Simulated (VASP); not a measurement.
# Si (Fmmm) in VASP: a series of runs, part 2 of 2

VASP 6.6.1. The steps go on from the part before.

**5. Single point, PBE**

Contents of INCAR:

```
ALGO     = Normal         # electronic algorithm
EDIFF    = 1E-6           # SCF threshold, eV
ENCUT    = 520            # plane-wave cutoff, eV
GGA      = PE             # functional
ISIF     = 2              # what is computed and relaxed
ISMEAR   = 0              # smearing method
LASPH    = T              # aspherical terms in the spheres
LCHARG   = T              # write CHGCAR
LELF     = T              # ELF
LREAL    = F              # projectors in reciprocal space
LVHAR    = T            
LWAVE    = F              # write WAVECAR
NBANDS   = 16             # bands
NELM     = 60             # most SCF steps
PREC     = Accurate       # precision mode
SIGMA    = 0.05           # smearing width, eV
```

Contents of KPOINTS:

```
k-points
0
Gamma
  8 8 8
```

Contents of POSCAR:

```
Si
1.0
    0.0000000000      2.6598980000      4.6432440000
    2.4222680000      0.0000000000      4.6432440000
    2.4222680000      2.6598980000      0.0000000000
Si
4
Direct
    0.7273940000      0.2726060000      0.7273940000
    0.2726060000      0.7273940000      0.2726060000
    0.7797690000      0.7797690000      0.2202310000
    0.2202310000      0.2202310000      0.7797690000
```

Potentials or basis: VASP PAW PBE potentials, release 64 (Si).

Run with:

```bash
> cat potpaw_PBE.64/Si/POTCAR > POTCAR
> mpirun -np 1 vasp_std > vasp.out
```

OUTCAR:

```text
EDIFF = 1E-6
   ENCUT = 520
   GGA = PE
   ISIF = 2
   ISMEAR = 0
   LASPH = T
   LREAL = F
   NELM = 60
   PREC = Accurate

 ion  position               nearest neighbor table
   1  0.727  0.273  0.727-   2 2.42   2 2.43   2 2.43   3 2.51   4 2.51   3 2.87   4 2.87   2 2.90

   2  0.273  0.727  0.273-   1 2.42   1 2.43   1 2.43   3 2.51   4 2.51   4 2.87   3 2.87   1 2.90

   3  0.780  0.780  0.220-   4 2.48   4 2.48   1 2.51   2 2.51   4 2.72   4 2.72   2 2.87   1 2.87

   4  0.220  0.220  0.780-   3 2.48   3 2.48   1 2.51   2 2.51   3 2.72   3 2.72   2 2.87   1 2.87

  LATTYP: Found a face centered orthorhombic cell.
 ALAT       =     4.8445360000
 B/A-ratio  =     1.0981022744
 C/A-ratio  =     1.9168993687

  Lattice vectors:

 A1 = (   0.0000000000,   2.6598980000,   4.6432440000)
 A2 = (   2.4222680000,   0.0000000000,   4.6432440000)
 A3 = (   2.4222680000,   2.6598980000,   0.0000000000)

Analysis of symmetry for initial positions (statically):
=====================================================================
 Subroutine PRICEL returns:
 Original cell was already a primitive cell.

 Routine SETGRP: Setting up the symmetry group for a
 face centered orthorhombic supercell.

 Subroutine GETGRP returns: Found  8 space group operations
 (whereof  8 operations were pure point group operations)
 out of a pool of  8 trial point group operations.

The static configuration has the point symmetry D_2h.

Analysis of symmetry for dynamics (positions and initial velocities):
=====================================================================
 Subroutine PRICEL returns:
 Original cell was already a primitive cell.

 Routine SETGRP: Setting up the symmetry group for a
 face centered orthorhombic supercell.

 Subroutine GETGRP returns: Found  8 space group operations
 (whereof  8 operations were pure point group operations)
 out of a pool of  8 trial point group operations.

The dynamic configuration has the point symmetry D_2h.

 Subroutine INISYM returns: Found  8 space group operations
 (whereof  8 operations are pure point group operations),
 and found     1 'primitive' translations

----------------------------------------------------------------------------------------

                                     Primitive cell

  volume of cell :      59.8327

  direct lattice vectors                    reciprocal lattice vectors
     0.000000000  2.659898000  4.643244000    -0.206418117  0.187977133  0.107683335
     2.422268000  0.000000000  4.643244000     0.206418117 -0.187977133  0.107683335
     2.422268000  2.659898000  0.000000000     0.206418117  0.187977133 -0.107683335

  length of vectors
     5.351146813  5.237088610  3.597560234     0.299231586  0.299231586  0.299231586

  position of ions in fractional coordinates (direct lattice)
     0.727394000  0.272606000  0.727394000
     0.272606000  0.727394000  0.272606000
     0.779769000  0.779769000  0.220231000
     0.220231000  0.220231000  0.779769000

  ion indices of the primitive-cell ions
   primitive index   ion index
                 1           1
                 2           2
                 3           3
                 4           4

----------------------------------------------------------------------------------------

 KPOINTS: k-points

Automatic generation of k-mesh.
 Grid dimensions read from file:
 generate k-points for:    8    8    8

 Generating k-lattice:

  Cartesian coordinates                     Fractional coordinates (reciprocal lattice)
    -0.025802265  0.023497142  0.013460417     0.125000000  0.000000000  0.000000000
     0.025802265 -0.023497142  0.013460417     0.000000000  0.125000000  0.000000000
     0.025802265  0.023497142 -0.013460417     0.000000000  0.000000000  0.125000000

  Length of vectors
     0.037403948  0.037403948  0.037403948

  Shift w.r.t. Gamma in fractional coordinates (k-lattice)
     0.000000000  0.000000000  0.000000000

 Subroutine IBZKPT returns following result:
 ===========================================

 Found     95 irreducible k-points:

 Following reciprocal coordinates:
            Coordinates               Weight
  0.000000  0.000000  0.000000      1.000000
  0.125000  0.000000  0.000000      8.000000
  0.250000  0.000000  0.000000      8.000000
  0.375000  0.000000  0.000000      8.000000
  0.500000  0.000000  0.000000      4.000000
  0.125000  0.125000  0.000000      2.000000
[... 16 lines left out ...]
  0.250000  0.000000  0.125000      8.000000
  0.375000  0.000000  0.125000      8.000000
 [... further k-points ...]
   k-points           NKPTS =     95   k-points in BZ     NKDIM =     95   number of bands    NBANDS=     16
   number of dos      NEDOS =    301   number of ions     NIONS =      4
   total plane-waves  NPLWV =  44800
   dimension x,y,z NGX =    40 NGY =   40 NGZ =   28
   dimension x,y,z NGXF=    80 NGYF=   80 NGZF=   56
   ions per type =               4
   NGX,Y,Z   is equivalent  to a cutoff of  12.43, 12.70, 12.94 a.u.
   NGXF,Y,Z  is equivalent  to a cutoff of  24.85, 25.40, 25.88 a.u.
 SYSTEM =  unknown system
   PREC   = accura    normal or accurate (medium, high low for compatibility)
   ISTART =      0    job   : 0-new  1-cont  2-samecut
   ICHARG =      2    charge: 1-file 2-atom 10-const
   ISPIN  =      1    spin polarized calculation?
   LNONCOLLINEAR =      F non collinear calculations
   LSORBIT =      F    spin-orbit coupling
   LASPH  =      T    aspherical Exc in radial PAW
   ENCUT  =  520.0 eV  38.22 Ry    6.18 a.u.   9.95  9.74  6.69*2*pi/ulx,y,z
   NELM   =     60;   NELMIN=  2; NELMDL= -5     # of ELM steps
   EDIFF  = 0.1E-05   stopping-criterion for ELM
   LREAL  =      F    real-space projection
   EDIFFG = 0.1E-04   stopping-criterion for IOM
   NSW    =      0    number of steps for IOM
   IBRION =     -1    ionic relax: 0-MD 1-quasi-New 2-CG
   NFREE  =      0    steps in history (QN), initial steepest desc. (CG)
   ISIF   =      2    stress and relaxation
   ISYM   =      2    0-nonsym 1-usesym 2-fastsym
   POTIM  = 0.5000    time-step for ionic-motion
   TEBEG  =    0.0;   TEEND  =   0.0 temperature during run
   PSTRESS=    0.0 pullay stress
   NELECT =      16.0000    total number of electrons
   NUPDOWN=      -1.0000    fix difference up-down
   EMIN   =  10.00;   EMAX   =-10.00  energy-range for DOS
   EFERMI =   0.00;   METHOD = LEGACY
   ISMEAR =     0;   SIGMA  =   0.05  broadening in eV -4-tet -1-fermi 0-gaus
   EFERMI_NEDOS =   21; number of points for ismear=-14 and -15
   IALGO  =     38    algorithm
   IMIX   =      4    mixing-type and parameters
     AMIX     =   0.40;   BMIX     =  1.00
     AMIX_MAG =   1.60;   BMIX_MAG =  1.00
  volume/ion in A,a.u.               =      14.96       100.94
  Fermi-wavevector in a.u.,A,eV,Ry     =   1.054715  1.993123 15.135454  1.112424
  Thomas-Fermi vector in A             =   2.189886
   LORBIT       =      0    0 simple, 1 ext, 2 COOP (PROOUT), +10 PAW based schemes
   GGA     = PE    functional components
   LHFCALC =     F    Hartree Fock is set to
   AEXX    =    0.0000 exact exchange contribution
   IVDW    =     0    specifies the selected vdW correction
   LEPSILON=     F    determine dielectric tensor
   LRPA    =     F    only Hartree local field effects (RPA)
 non-spin polarized calculation
 Gauss-broadening in eV      SIGMA  =   0.05
  energy-cutoff  :      520.00
  volume of cell :       59.83
 maximum number of plane-waves:      1630
   NGX = 19   NGY = 19   NGZ = 13

 number of electron      16.0000000 magnetization

 Free energy of the ion-electron system (eV)
  ---------------------------------------------------
  ext. energy  EPLUGINS =         0.00000000
  ---------------------------------------------------
  free energy    TOTEN  =       -20.47167835 eV

  energy without entropy =      -20.46993961  energy(sigma->0) =      -20.47080898

 E-fermi :   9.3487     XC(G=0): -10.9800

 val. band max:        9.3433309706   @ k =   0.1250   0.0000   0.1250
 cond. band min:       9.3798384967   @ k =   0.5000   0.5000   0.0000
 fundamental gap:      0.0365075261
 Fermi energy:         9.3487364385

 k-point     1 :       0.0000    0.0000    0.0000
  band No.  band energies     occupation
      1      -4.5258      2.00000
      2       1.5966      2.00000
      3       2.5372      2.00000
      4       6.6465      2.00000
      5       7.0945      2.00000
      6       7.1063      2.00000
[... 433 lines left out ...]
      3       1.9894      2.00000
      4       2.7318      2.00000
      5       5.3660      2.00000
      6       6.9297      2.00000
[... 8 lines left out ...]
     15      16.5795      0.00000
     16      17.0162      0.00000

 [... further k-points ...]
[... 5 lines left out ...]
  --------------------------------------------------------------------------------------
  -------------------------------------------------------------------------------------
  Total        1.4077835      1.4362204      0.8578092      0.0000000      0.0000000      0.0000000
  in kB       37.6970844     38.4585576     22.9700863      0.0000000      0.0000000      0.0000000
  external PRESSURE =      33.0419094 kB  Pullay stress =       0.0000000 kB

 VOLUME and BASIS-vectors are now :
 -----------------------------------------------------------------------------
  energy-cutoff  :      520.00
  volume of cell :       59.83
      direct lattice vectors                 reciprocal lattice vectors
     0.000000000  2.659898000  4.643244000    -0.206418117  0.187977133  0.107683335
     2.422268000  0.000000000  4.643244000     0.206418117 -0.187977133  0.107683335
     2.422268000  2.659898000  0.000000000     0.206418117  0.187977133 -0.107683335

 POSITION                                       TOTAL-FORCE (eV/Angst)
 -----------------------------------------------------------------------------------
      2.42227      3.86959      4.64324         0.000000      0.022940      0.000000
      2.42227      1.45021      4.64324         0.000000     -0.022940      0.000000
      2.42227      2.65990      7.24132         0.000000      0.000000     -0.112975
      2.42227      2.65990      2.04517         0.000000      0.000000      0.112975
 -----------------------------------------------------------------------------------
    total drift:                               -0.000000     -0.000000      0.000000

  FREE ENERGIE OF THE ION-ELECTRON SYSTEM (eV)
  ---------------------------------------------------
  free  energy   TOTEN  =       -20.4716783515 eV

  energy  without entropy=      -20.4699396087  energy(sigma->0) =      -20.47080898
```

Wall time 66 s (1 thread of Intel Xeon Platinum 8259CL at 2.50GHz (Skylake/Cascade Lake), shared host); peak memory 0.22 GiB.

What came out:

```yaml
Free_energy: -20.4717 eV
Pressure: 3.3 GPa
Largest_force: 0.113 eV/Å
Band_gap_on_the_k_mesh: zero (band 8 reaches 11.07 eV, above the bottom of band 9 at 7.33 eV)
```

Forces on the atoms (eV/Å):
```
Si   0.000  0.023  0.000
Si   0.000 -0.023  0.000
Si   0.000  0.000 -0.113
Si   0.000  0.000  0.113
```

**6. Single point, PBE**

Contents of INCAR:

```
SYSTEM = Si
ALGO = Normal ; EDIFF = 1E-6
ENCUT = 520 ; GGA = PE
ISIF = 2 ; ISMEAR = 0
LASPH = .TRUE. ; LCHARG = .TRUE.
LELF = .TRUE. ; LREAL = .FALSE.
LVHAR = .TRUE. ; LWAVE = .FALSE.
NBANDS = 16 ; NELM = 100
PREC = Accurate ; SIGMA = 0.025
```

Contents of KPOINTS:

```
k-points
0
G
  8 8 8
  0 0 0
```

POSCAR is that of step 5.

Potentials or basis: VASP PAW PBE potentials, release 64 (Si).

Run with:

```bash
> cat potpaw_PBE.64/Si/POTCAR > POTCAR
> mpirun -np 1 vasp_std > vasp.out
```

Wall time 83 s (1 thread of Intel Xeon Platinum 8259CL at 2.50GHz (Skylake/Cascade Lake), shared host); peak memory 0.22 GiB.

It converged, with:

```
Free energy            : -20.4710 eV
Pressure               : 3.3 GPa
Largest force          : 0.116 eV/Å
Band gap on the k mesh : zero (band 8 reaches 11.07 eV, above the bottom of band 9 at 7.33 eV)
```

Forces on the atoms (eV/Å):
```
Si   0.000  0.026  0.000
Si   0.000 -0.026  0.000
Si   0.000  0.000 -0.116
Si   0.000  0.000  0.116
```

Stress tensor (GPa, compression positive):
```
3.82 0.00 0.00
0.00 3.72 0.00
0.00 0.00 2.35
```

Levels at points of the mesh, in eV from the Fermi level:
```csv
k point,band 5,band 6,band 7,band 8,band 9,band 10,band 11,band 12
"(0.00, 0.00, 0.00)",-2.24,-2.23,-1.87,-1.84,-1.32,1.27,1.85,5.09
"(0.50, 0.00, 0.00)",-1.62,-1.37,-1.24,0.26,0.44,0.59,3.11,3.15
"(0.50, 0.50, 0.00)",-2.65,-2.42,0.04,1.02,1.89,2.86,2.96,3.32
"(0.50, 0.00, 0.50)",-5.59,-5.16,-2.95,-2.52,-2.01,-1.71,5.21,6.22
"(0.00, 0.50, 0.50)",-6.89,-6.43,-2.44,-2.04,-1.73,1.34,4.62,5.27
```

**7. Summary**

```csv
smearing,gap on the mesh (eV),pressure (GPa),largest force (eV/Å)
gaussian 0.25 eV,none,3.3,0.12
gaussian 0.15 eV,none,3.3,0.11
gaussian 0.1 eV,none,3.3,0.11
gaussian 0.05 eV,none,3.3,0.11
gaussian 0.025 eV,none,3.3,0.12
```

Alike in all rows: task single point; level PBE; potentials or basis VASP PAW PBE potentials, release 64 (Si); no spin polarisation; cell as given; k mesh 8 × 8 × 8; cutoff (eV) 520.

Every run on the cell as given and a fine mesh finds a metal.

Absolute energies hang on the potentials; compare differences alone.
